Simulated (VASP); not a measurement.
# ZrS₂: convergence, self-consistent run

ZrS₂, P3m1 (no. 156), 3 atoms in the cell. PBE with D3(BJ); PAW potentials Zr_sv, S (PBE set). VASP 6.6.1. The cell is changed on purpose: last atom moved by 0.08 Å along z, cell strained by +1.0% along z.

Wanted: energy within 2 meV/atom; forces within 0.01 eV/Å.

What the run is for: forces; Accuracy asked: standard.

POSCAR:
```
ZrS2
1.0
    3.6913825498      0.0000000000      0.0000000000
   -1.8456912749      3.1968310632      0.0000000000
    0.0000000000      0.0000000000      6.1014877801
Zr S
1 2
Direct
    0.0000000000      0.0000000000      0.0000000000
    0.3333333300      0.6666666700      0.2379099700
    0.6666666700      0.3333333300      0.7753327000
```

The series start from Plane-wave cutoff (eV): 340; k-point mesh: 7 × 7 × 4; Precision mode (PREC): Accurate; Electronic threshold (eV): 1e-6; Bands in all (NBANDS): 23; Aspherical gradient terms in the spheres (LASPH): yes; Electronic algorithm: ALGO=Normal; Placing of the Fermi level (EFERMI): EFERMI=MIDGAP; Support grid and gradient cutoff: ADDGRID=False GGA_COMPAT=False. Each series keeps the choices made before it, and each single choice may use up half of a tolerance.

## Plane-wave cutoff (eV)

| Plane-wave cutoff (eV) | Energy less reference (meV/atom) | Forces, largest deviation (eV/Å) | SCF iterations | Time (s) |
|---|---|---|---|---|
| 210 | 30.8 | 0.121 | 14 | 6.7 |
| 260 | 7.4 | 0.018 | 13 | 7.1 |
| 300 | 3.5 | 0.021 | 13 | 8.1 |
| 340 | 1.7 | 0.011 | 13 | 8.5 |
| 390 | 0.7 | 0.005 | 13 | 9.5 |
| 460 | 0.2 | 0.002 | 14 | 16 |
| 550 | 0.1 | 0.000 | 14 | 17 |
| 690 (reference) | 0.0 | 0.000 | 14 | 23 |

Chosen: 460, the loosest value from which every tighter one stays within half of the tolerance.

## k-point mesh

| k-point mesh | Energy less reference (meV/atom) | Forces, largest deviation (eV/Å) | SCF iterations | Time (s) |
|---|---|---|---|---|
| 2 × 2 × 2 | 302.4 | 0.425 | 14 | 4.5 |
| 3 × 3 × 2 | 52.5 | 0.112 | 14 | 5.4 |
| 4 × 4 × 2 | 22.6 | 0.026 | 13 | 6.2 |
| 5 × 5 × 3 | 7.8 | 0.018 | 14 | 8.3 |
| 6 × 6 × 3 | 2.8 | 0.009 | 14 | 11 |
| 7 × 7 × 4 | 1.1 | 0.004 | 14 | 16 |
| 9 × 9 × 5 | 0.2 | 0.001 | 14 | 27 |
| 11 × 11 × 6 | 0.0 | 0.000 | 14 | 44 |
| 14 × 14 × 7 (reference) | 0.0 | 0.000 | 14 | 78 |

Chosen: 9 × 9 × 5.

## Precision mode (PREC)

| Precision mode (PREC) | Energy less reference (meV/atom) | Forces, largest deviation (eV/Å) | SCF iterations | Time (s) |
|---|---|---|---|---|
| SingleN | -0.1 | 0.001 | 14 | 14 |
| Normal | 0.0 | 0.001 | 14 | 14 |
| Single | 0.0 | 0.001 | 14 | 26 |
| Accurate (reference) | 0.0 | 0.000 | 14 | 27 |

Chosen: SingleN.

## Electronic threshold (eV)

| Electronic threshold (eV) | Energy less reference (meV/atom) | Forces, largest deviation (eV/Å) | SCF iterations | Time (s) |
|---|---|---|---|---|
| 0.001 | 0.1 | 0.022 | 9 | 9.6 |
| 0.0001 | 0.0 | 0.001 | 12 | 12 |
| 1e-5 | 0.0 | 0.001 | 13 | 13 |
| 1e-6 | 0.0 | 0.000 | 14 | 14 |
| 1e-7 | 0.0 | 0.000 | 16 | 16 |
| 1e-8 (reference) | 0.0 | 0.000 | 17 | 19 |

Chosen: 0.0001.

## Bands in all (NBANDS)

| Bands in all (NBANDS) | Energy less reference (meV/atom) | Forces, largest deviation (eV/Å) | SCF iterations | Time (s) |
|---|---|---|---|---|
| 13 | 0.0 | 0.003 | 11 | 8.4 |
| 14 | 0.0 | 0.003 | 11 | 8.5 |
| 16 | 0.0 | 0.004 | 11 | 10 |
| 18 | 0.0 | 0.008 | 11 | 11 |
| 23 | 0.0 | 0.003 | 12 | 12 |
| 34 (reference) | 0.0 | 0.000 | 11 | 19 |

Chosen: 23.

## Aspherical gradient terms in the spheres (LASPH)

| Aspherical gradient terms in the spheres (LASPH) | Energy less reference (meV/atom) | Forces, largest deviation (eV/Å) | SCF iterations | Time (s) |
|---|---|---|---|---|
| yes | 0.0 | 0.000 | 12 | 12 |
| no | 0.9 | 0.003 | 12 | 13 |

Chosen: yes; no other choice that stays within half of the tolerance saves 30 % of the time.

## Electronic algorithm

| Electronic algorithm | Energy less reference (meV/atom) | Forces, largest deviation (eV/Å) | SCF iterations | Time (s) |
|---|---|---|---|---|
| ALGO=Normal | 0.0 | 0.000 | 12 | 12 |
| ALGO=Fast | 0.0 | 0.001 | 13 | 16 |
| ALGO=VeryFast | 0.0 | 0.006 | 20 | 22 |
| ALGO=All ISEARCH=1 | 0.0 | 0.001 | 16 | 16 |
| ALGO=All ISEARCH=0 | 0.0 | 0.001 | 16 | 16 |
| ALGO=Damped TIME=0.4 | 0.1 | 0.012 | 21 | 18 |
| ALGO=Damped TIME=0.1 | 0.6 | 0.027 | 36 | 27 |

Chosen: ALGO=Normal.

## Placing of the Fermi level (EFERMI)

| Placing of the Fermi level (EFERMI) | Energy less reference (meV/atom) | Forces, largest deviation (eV/Å) | SCF iterations | Time (s) |
|---|---|---|---|---|
| EFERMI=MIDGAP | 0.0 | 0.000 | 12 | 12 |
| EFERMI=LEGACY | 0.0 | 0.000 | 12 | 14 |

Chosen: EFERMI=MIDGAP.

## Support grid and gradient cutoff

| Support grid and gradient cutoff | Energy less reference (meV/atom) | Forces, largest deviation (eV/Å) | SCF iterations | Time (s) |
|---|---|---|---|---|
| ADDGRID=False GGA_COMPAT=False | 0.0 | 0.000 | 12 | 12 |
| ADDGRID=True GGA_COMPAT=False | 0.0 | 0.001 | 12 | 14 |
| ADDGRID=False GGA_COMPAT=True | 0.1 | 0.001 | 12 | 14 |

Chosen: ADDGRID=False GGA_COMPAT=False.

## All choices together

| Input | Energy less reference (meV/atom) | Forces, largest deviation (eV/Å) | Time (s) |
|---|---|---|---|
| the program's defaults (naive) | 29.5 | 0.004 | 1.1 |
| chosen settings | 0.3 | 0.004 | 12 |
| reference settings throughout | 0.0 | 0.000 | 203 |

The tolerance is met.

Values of the reference run: Forces: 0, 0, 0.5607, 0, 0, 0.08481, 0, 0, -0.6455 eV/Å.

## The input

INCAR:
```
GGA      = PE             # functional
IVDW     = 12             # dispersion correction
ISMEAR   = 0              # smearing method
SIGMA    = 0.03           # smearing width, eV
LWAVE    = F              # write WAVECAR
LCHARG   = F              # write CHGCAR
ISIF     = 2              # what is computed and relaxed
PREC     = SingleN        # precision mode
LASPH    = T              # aspherical terms in the spheres
LREAL    = F              # projectors in reciprocal space
ALGO     = Normal         # electronic algorithm
EDIFF    = 1E-4           # SCF threshold, eV
NELM     = 120            # most SCF steps
GGA_COMPAT= F            
ENCUT    = 460            # plane-wave cutoff, eV
EFERMI   = MIDGAP       
NBANDS   = 23             # bands
ADDGRID  = F             
```

KPOINTS:
```
Automatic mesh
0
Gamma
  9 9 5
  0 0 0
```

Commands:
```
cat potpaw_PBE.64/Zr_sv/POTCAR potpaw_PBE.64/S/POTCAR > POTCAR
mpirun -np 1 vasp_std > vasp.out
```

The chosen input took VASP 6.6.1 12 s on 1 core (Intel Xeon 6975P-C (Granite Rapids)), a shared host.

## An input that fails: mixing far too strong

VASP's message: ERROR FEXCP: supplied Exchange-correletion table is too small, maximal index : 4179.

Changes against the starting input:
```
- NELM = 120
+ NELM = 53
+ IMIX = 1
+ AMIX = 2.0
+ BMIX = 0.0001
```
